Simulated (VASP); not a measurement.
# LiZn (Fd-3m) in VASP: a series of runs

LiZn is run at these levels: r2SCAN; tasks: single point.

Program: VASP 6.6.1. These are calculated values, not measurements. Logs are shortened: lines on timing, memory, paths and dates and some standing lists are left out, and cuts for length are marked.

### 1 The cell of the first run

The structure is cubic, space group Fd-3m (No. 227). The conventional cell has a = 6.013 Å, b = 6.013 Å, c = 6.013 Å, α = 90.00°, β = 90.00°, γ = 90.00°. Li (site symmetry -43m) has 10 Zn at 2.60 to 3.01 Å and 4 Li at 2.60 Å within 3.4 Å. Zn (site symmetry -43m) has 4 Zn at 2.60 Å and 10 Li at 2.60 to 3.01 Å within 3.4 Å.

### 2 Single point, r2SCAN

POSCAR

```
LiZn
1.0
    0.0000000000      3.0066844200      3.0066844200
    3.0066844200      0.0000000000      3.0066844200
    3.0066844200      3.0066844200      0.0000000000
Li Zn
2 2
Direct
    0.0000000000      0.0000000000      0.0000000000
    0.2500000000      0.2500000000      0.2500000000
    0.5000000000      0.5000000000      0.5000000000
    0.7500000000      0.7500000000      0.7500000000
```

INCAR.step1

```
PREC = Accurate
ENCUT = 520
ISMEAR = -1
SIGMA = 0.1
LREAL = False
LASPH = True
NELM = 60
NBANDS = 23
GGA = PE
ALGO = Normal
EDIFF = 1E-4
LWAVE = True
LCHARG = False
```

INCAR.step2

```
PREC = Accurate
ENCUT = 520
EDIFF = 1E-7
ISMEAR = -1
SIGMA = 0.1
LREAL = False
LASPH = True
NELM = 60
ALGO = Normal
ISIF = 2
LWAVE = False
LCHARG = False
METAGGA = R2SCAN
LMIXTAU = True
NBANDS = 23
ISTART = 1
```

KPOINTS

```
Automatic mesh
0
Gamma
  10 10 10
```

Potentials or basis: VASP PAW PBE potentials, release 64 (Li_sv, Zn).

Started as:

```bash
> cat potpaw_PBE.64/Li_sv/POTCAR potpaw_PBE.64/Zn/POTCAR > POTCAR
> cp INCAR.step1 INCAR
> mpirun -np 1 vasp_std > vasp.out
> cp INCAR.step2 INCAR
> mpirun -np 1 vasp_std > vasp.out
```

OUTCAR:

```text
PREC = Accurate
   ENCUT = 520
   EDIFF = 1E-7
   ISMEAR = -1
   LREAL = False
   LASPH = True
   NELM = 60
   ISIF = 2
   METAGGA = R2SCAN
   ISTART = 1

 ion  position               nearest neighbor table
   1  0.000  0.000  0.000-   4 2.60   4 2.60   4 2.60   2 2.60   4 2.60   2 2.60   2 2.60   2 2.60

   2  0.250  0.250  0.250-   1 2.60   1 2.60   1 2.60   1 2.60   3 2.60   3 2.60   3 2.60   3 2.60

   3  0.500  0.500  0.500-   2 2.60   2 2.60   2 2.60   2 2.60   4 2.60   4 2.60   4 2.60   4 2.60

   4  0.750  0.750  0.750-   3 2.60   3 2.60   3 2.60   1 2.60   3 2.60   1 2.60   1 2.60   1 2.60

  LATTYP: Found a face centered cubic cell.
 ALAT       =     6.0133688400

  Lattice vectors:

 A1 = (   0.0000000000,   3.0066844200,   3.0066844200)
 A2 = (   3.0066844200,   0.0000000000,   3.0066844200)
 A3 = (   3.0066844200,   3.0066844200,   0.0000000000)

Analysis of symmetry for initial positions (statically):
=====================================================================
 Subroutine PRICEL returns:
 Original cell was already a primitive cell.

 Routine SETGRP: Setting up the symmetry group for a
 face centered cubic supercell.

 Subroutine GETGRP returns: Found 48 space group operations
 (whereof 24 operations were pure point group operations)
 out of a pool of 48 trial point group operations.

The static configuration has the point symmetry T_d .
 The point group associated with its full space group is O_h .

Analysis of symmetry for dynamics (positions and initial velocities):
=====================================================================
 Subroutine PRICEL returns:
 Original cell was already a primitive cell.

 Routine SETGRP: Setting up the symmetry group for a
 face centered cubic supercell.

 Subroutine GETGRP returns: Found 48 space group operations
 (whereof 24 operations were pure point group operations)
 out of a pool of 48 trial point group operations.

The dynamic configuration has the point symmetry T_d .
 The point group associated with its full space group is O_h .

 Subroutine INISYM returns: Found 48 space group operations
 (whereof 24 operations are pure point group operations),
 and found     1 'primitive' translations

----------------------------------------------------------------------------------------

                                     Primitive cell

  volume of cell :      54.3618

  direct lattice vectors                    reciprocal lattice vectors
     0.000000000  3.006684420  3.006684420    -0.166296136  0.166296136  0.166296136
     3.006684420  0.000000000  3.006684420     0.166296136 -0.166296136  0.166296136
     3.006684420  3.006684420  0.000000000     0.166296136  0.166296136 -0.166296136

  length of vectors
     4.252093885  4.252093885  4.252093885     0.288033356  0.288033356  0.288033356

  position of ions in fractional coordinates (direct lattice)
     0.000000000  0.000000000  0.000000000
     0.250000000  0.250000000  0.250000000
     0.500000000  0.500000000  0.500000000
     0.750000000  0.750000000  0.750000000

  ion indices of the primitive-cell ions
   primitive index   ion index
                 1           1
                 2           2
                 3           3
                 4           4

----------------------------------------------------------------------------------------

 KPOINTS: Automatic mesh

Automatic generation of k-mesh.
 Grid dimensions read from file:
 generate k-points for:   10   10   10

 Generating k-lattice:

  Cartesian coordinates                     Fractional coordinates (reciprocal lattice)
    -0.016629614  0.016629614  0.016629614     0.100000000  0.000000000  0.000000000
     0.016629614 -0.016629614  0.016629614     0.000000000  0.100000000  0.000000000
     0.016629614  0.016629614 -0.016629614     0.000000000  0.000000000  0.100000000

  Length of vectors
     0.028803336  0.028803336  0.028803336

  Shift w.r.t. Gamma in fractional coordinates (k-lattice)
     0.000000000  0.000000000  0.000000000

 Subroutine IBZKPT returns following result:
 ===========================================

 Found     47 irreducible k-points:

 Following reciprocal coordinates:
            Coordinates               Weight
  0.000000  0.000000  0.000000      1.000000
  0.100000  0.000000  0.000000      8.000000
  0.200000  0.000000  0.000000      8.000000
  0.300000  0.000000  0.000000      8.000000
  0.400000  0.000000  0.000000      8.000000
  0.500000  0.000000  0.000000      4.000000
[... 16 lines left out ...]
  0.300000  0.300000  0.000000      6.000000
  0.400000  0.300000  0.000000     24.000000
 [... further k-points ...]
   k-points           NKPTS =     47   k-points in BZ     NKDIM =     47   number of bands    NBANDS=     23
   number of dos      NEDOS =    301   number of ions     NIONS =      4
   total plane-waves  NPLWV =  32768
   dimension x,y,z NGX =    32 NGY =   32 NGZ =   32
   dimension x,y,z NGXF=    64 NGYF=   64 NGZF=   64
   ions per type =               2   2
   NGX,Y,Z   is equivalent  to a cutoff of  12.51, 12.51, 12.51 a.u.
   NGXF,Y,Z  is equivalent  to a cutoff of  25.02, 25.02, 25.02 a.u.
 SYSTEM =  unknown system
   PREC   = accura    normal or accurate (medium, high low for compatibility)
   ISTART =      1    job   : 0-new  1-cont  2-samecut
   ICHARG =      0    charge: 1-file 2-atom 10-const
   ISPIN  =      1    spin polarized calculation?
   LNONCOLLINEAR =      F non collinear calculations
   LSORBIT =      F    spin-orbit coupling
   LASPH  =      T    aspherical Exc in radial PAW
   ENCUT  =  520.0 eV  38.22 Ry    6.18 a.u.   7.91  7.91  7.91*2*pi/ulx,y,z
   NELM   =     60;   NELMIN=  2; NELMDL=  0     # of ELM steps
   EDIFF  = 0.1E-06   stopping-criterion for ELM
   LREAL  =      F    real-space projection
   EDIFFG = 0.1E-05   stopping-criterion for IOM
   NSW    =      0    number of steps for IOM
   IBRION =     -1    ionic relax: 0-MD 1-quasi-New 2-CG
   NFREE  =      0    steps in history (QN), initial steepest desc. (CG)
   ISIF   =      2    stress and relaxation
   ISYM   =      2    0-nonsym 1-usesym 2-fastsym
   POTIM  = 0.5000    time-step for ionic-motion
   TEBEG  =    0.0;   TEEND  =   0.0 temperature during run
   PSTRESS=    0.0 pullay stress
   NELECT =      30.0000    total number of electrons
   NUPDOWN=      -1.0000    fix difference up-down
   EMIN   =  10.00;   EMAX   =-10.00  energy-range for DOS
   EFERMI =   0.00;   METHOD = LEGACY
   ISMEAR =    -1;   SIGMA  =   0.10  broadening in eV -4-tet -1-fermi 0-gaus
   EFERMI_NEDOS =   21; number of points for ismear=-14 and -15
   IALGO  =     38    algorithm
   IMIX   =      4    mixing-type and parameters
     AMIX     =   0.40;   BMIX     =  1.00
     AMIX_MAG =   1.60;   BMIX_MAG =  1.00
  volume/ion in A,a.u.               =      13.59        91.71
  Fermi-wavevector in a.u.,A,eV,Ry     =   1.342819  2.537560 24.533512  1.803162
  Thomas-Fermi vector in A             =   2.470942
   LORBIT       =      0    0 simple, 1 ext, 2 COOP (PROOUT), +10 PAW based schemes
   METAGGA = R2SCAN    functional components
   LHFCALC =     F    Hartree Fock is set to
   AEXX    =    0.0000 exact exchange contribution
   IVDW    =     0    specifies the selected vdW correction
   LEPSILON=     F    determine dielectric tensor
   LRPA    =     F    only Hartree local field effects (RPA)
 non-spin polarized calculation
  energy-cutoff  :      520.00
  volume of cell :       54.36
 maximum number of plane-waves:      1477
   NGX = 15   NGY = 15   NGZ = 15

 number of electron      30.0000007 magnetization

 Free energy of the ion-electron system (eV)
  ---------------------------------------------------
  ext. energy  EPLUGINS =         0.00000000
  ---------------------------------------------------
  free energy    TOTEN  =       -23.46222661 eV

  energy without entropy =      -23.42369836  energy(sigma->0) =      -23.44296248

 E-fermi :   2.3021     XC(G=0): -11.0045

 val. band max:        2.2535788193   @ k =   0.2000   0.0000   0.0000
 cond. band min:       2.4134356335   @ k =  -0.3000   0.3000   0.1000
 fundamental gap:      0.1598568142
 Fermi energy:         2.3020872978

 k-point     1 :       0.0000    0.0000    0.0000
  band No.  band energies     occupation
      1     -45.1141      2.00000
      2     -45.0459      2.00000
      3      -6.0321      2.00000
      4      -5.3151      2.00000
      5      -5.3151      2.00000
      6      -5.3151      2.00000
[... 15 lines left out ...]
     22       9.4953      0.00000
     23       9.4962      0.00000

 k-point     2 :       0.1000    0.0000    0.0000
  band No.  band energies     occupation
      1     -45.1128      2.00000
      2     -45.0471      2.00000
      3      -5.9350      2.00000
      4      -5.3535      2.00000
      5      -5.3534      2.00000
      6      -5.3099      2.00000
[... 15 lines left out ...]
     22       9.2944      0.00000
     23      10.1007      0.00000

 k-point     3 :       0.2000    0.0000    0.0000
  band No.  band energies     occupation
      1     -45.1092      2.00000
      2     -45.0505      2.00000
      3      -5.6784      2.00000
      4      -5.3750      2.00000
      5      -5.3750      2.00000
      6      -5.2956      2.00000
[... 15 lines left out ...]
     22       9.9712      0.00000
     23      11.7328      0.00000

 k-point     4 :       0.3000    0.0000    0.0000
  band No.  band energies     occupation
      1     -45.1040      2.00000
      2     -45.0555      2.00000
      3      -5.4196      2.00000
      4      -5.3723      2.00000
      5      -5.3723      2.00000
      6      -5.2766      2.00000
[... 15 lines left out ...]
     22      10.3720      0.00000
     23      13.1299      0.00000

 k-point     5 :       0.4000    0.0000    0.0000
  band No.  band energies     occupation
      1     -45.0990      2.00000
      2     -45.0605      2.00000
      3      -5.3492      2.00000
      4      -5.3491      2.00000
      5      -5.3142      2.00000
      6      -5.2655      2.00000
[... 15 lines left out ...]
     22      12.1009      0.00000
     23      14.3907      0.00000

 k-point     6 :       0.5000    0.0000    0.0000
  band No.  band energies     occupation
      1     -45.0967      2.00000
      2     -45.0628      2.00000
      3      -5.3276      2.00000
      4      -5.3275      2.00000
      5      -5.2880      2.00000
      6      -5.2683      2.00000
[... 15 lines left out ...]
     22      13.8453      0.00000
     23      14.4377      0.00000

 k-point     7 :       0.1000    0.1000    0.0000
  band No.  band energies     occupation
      1     -45.1124      2.00000
      2     -45.0475      2.00000
      3      -5.9015      2.00000
      4      -5.3846      2.00000
      5      -5.3132      2.00000
      6      -5.3132      2.00000
[... 353 lines left out ...]
     22      12.3200      0.00000
     23      13.7052      0.00000

 k-point    21 :      -0.3000    0.2000    0.0000
  band No.  band energies     occupation
      1     -45.0967      2.00000
      2     -45.0627      2.00000
      3      -5.4048      2.00000
      4      -5.3794      2.00000
      5      -5.2611      2.00000
      6      -5.2291      2.00000
[... 15 lines left out ...]
     22      11.9109      0.00000
     23      14.2359      0.00000

 k-point    22 :      -0.2000    0.2000    0.0000
  band No.  band energies     occupation
      1     -45.1021      2.00000
      2     -45.0575      2.00000
      3      -5.4202      2.00000
      4      -5.3701      2.00000
      5      -5.2908      2.00000
      6      -5.2775      2.00000
[... 15 lines left out ...]
     22      11.0559      0.00000
     23      14.5248      0.00000

 k-point    23 :       0.3000    0.3000    0.0000
  band No.  band energies     occupation
      1     -45.0997      2.00000
      2     -45.0597      2.00000
      3      -5.4506      2.00000
      4      -5.3125      2.00000
      5      -5.3125      2.00000
      6      -5.2324      2.00000
[... 15 lines left out ...]
     22      13.3415      0.00000
     23      13.3417      0.00000

 k-point    24 :       0.4000    0.3000    0.0000
  band No.  band energies     occupation
      1     -45.0948      2.00000
      2     -45.0646      2.00000
      3      -5.4420      2.00000
      4      -5.3178      2.00000
      5      -5.3172      2.00000
      6      -5.2185      2.00000
[... 15 lines left out ...]
     22      14.8078      0.00000
     23      15.0369      0.00000

 [... further k-points ...]

------------------------ aborting loop because EDIFF is reached ----------------------------------------

  FORCE on cell =-STRESS in cart. coord.  units (eV):
  Direction    XX          YY          ZZ          XY          YZ          ZX
  --------------------------------------------------------------------------------------
  -------------------------------------------------------------------------------------
  Total        0.7580506      0.7580506      0.7580506      0.0000000     -0.0000000      0.0000000
  in kB       22.3416503     22.3416503     22.3416503      0.0000000     -0.0000000      0.0000000
  external PRESSURE =      22.3416503 kB  Pullay stress =       0.0000000 kB

 VOLUME and BASIS-vectors are now :
 -----------------------------------------------------------------------------
  energy-cutoff  :      520.00
  volume of cell :       54.36
      direct lattice vectors                 reciprocal lattice vectors
     0.000000000  3.006684420  3.006684420    -0.166296136  0.166296136  0.166296136
     3.006684420  0.000000000  3.006684420     0.166296136 -0.166296136  0.166296136
     3.006684420  3.006684420  0.000000000     0.166296136  0.166296136 -0.166296136

 POSITION                                       TOTAL-FORCE (eV/Angst)
 -----------------------------------------------------------------------------------
      0.00000      0.00000      0.00000        -0.000000     -0.000000     -0.000000
      1.50334      1.50334      1.50334        -0.000000     -0.000000      0.000000
      3.00668      3.00668      3.00668         0.000000     -0.000000      0.000000
      4.51003      4.51003      4.51003        -0.000000      0.000000      0.000000
 -----------------------------------------------------------------------------------
    total drift:                               -0.000000     -0.000000      0.000000

  FREE ENERGIE OF THE ION-ELECTRON SYSTEM (eV)
  ---------------------------------------------------
  free  energy   TOTEN  =       -23.4622266074 eV

  energy  without entropy=      -23.4236983590  energy(sigma->0) =      -23.44296248
```

Run time: 2 min. Hardware: 1 thread of Intel Xeon Platinum 8124M at 3.00GHz (Skylake/Cascade Lake), shared host; peak memory 0.21 GiB.

Results:

| Item | Value |
| --- | --- |
| Free energy | -23.4622 eV |
| Band gap on the k mesh | zero (bands 15 and 16 overlap by 5.44 eV) |

Caveat: the cutoff is under 1.25 times the usual one of these potentials, so pressure, stress and relaxed cells hold a basis-set (Pulay) error; the PAW data sets were made with another functional, which shifts forces and pressure a little.

### 3 Single point, r2SCAN

This run uses another cell than the first one, of 13.87 Å³/atom.

POSCAR

```
LiZn
1.0
    0.0000000000      3.0274208300      3.0274208300
    3.0274208300      0.0000000000      3.0274208300
    3.0274208300      3.0274208300      0.0000000000
Li Zn
2 2
Direct
    0.0000000000      0.0000000000      0.0000000000
    0.2500000000      0.2500000000      0.2500000000
    0.5000000000      0.5000000000      0.5000000000
    0.7500000000      0.7500000000      0.7500000000
```

INCAR.step1

```
PREC = Accurate ; ENCUT = 520
ISMEAR = -1 ; SIGMA = 0.1
LREAL = False ; LASPH = True
NELM = 100 ; NBANDS = 23
GGA = PE ; ALGO = Normal
EDIFF = 1E-4 ; LWAVE = True
LCHARG = False
```

INCAR.step2

```
PREC = Accurate ; ENCUT = 520
EDIFF = 1E-6 ; ISMEAR = -1
SIGMA = 0.1 ; LREAL = False
LASPH = True ; NELM = 100
ALGO = Normal ; ISIF = 2
LWAVE = False ; LCHARG = False
METAGGA = R2SCAN ; LMIXTAU = True
NBANDS = 23 ; ISTART = 1
```

KPOINTS

```
regular mesh
0
Gamma
  10 10 10
```

Potentials or basis: VASP PAW PBE potentials, release 64 (Li_sv, Zn).

Started as:

```bash
> cat potpaw_PBE.64/Li_sv/POTCAR potpaw_PBE.64/Zn/POTCAR > POTCAR
> cp INCAR.step1 INCAR
> mpirun -np 1 vasp_std > vasp.out
> cp INCAR.step2 INCAR
> mpirun -np 1 vasp_std > vasp.out
```

It took 2 min on 1 thread of Intel Xeon Platinum 8124M at 3.00GHz (Skylake/Cascade Lake), shared host; peak memory 0.21 GiB.

The run converged. Its results:

| Quantity | Value |
| --- | --- |
| Free energy | -23.4746 eV |
| Band gap on the k mesh | zero (bands 15 and 16 overlap by 5.36 eV) |

Levels at points of the mesh, in eV from the Fermi level:
| k point | band 13 | band 14 | band 15 | band 16 | band 17 | band 18 |
| --- | --- | --- | --- | --- | --- | --- |
| (0.00, 0.00, 0.00) | -6.90 | 3.83 | 3.83 | 3.83 | 3.97 | 3.97 |
| (0.50, 0.00, 0.00) | -5.72 | -3.99 | 1.94 | 1.94 | 3.59 | 3.59 |
| (0.50, 0.50, 0.00) | -4.30 | -4.30 | -1.03 | -1.03 | 3.27 | 3.27 |

Caveat: the cutoff is under 1.25 times the usual one of these potentials, so pressure, stress and relaxed cells hold a basis-set (Pulay) error; the PAW data sets were made with another functional, which shifts forces and pressure a little.

[end of part 1 of 2]
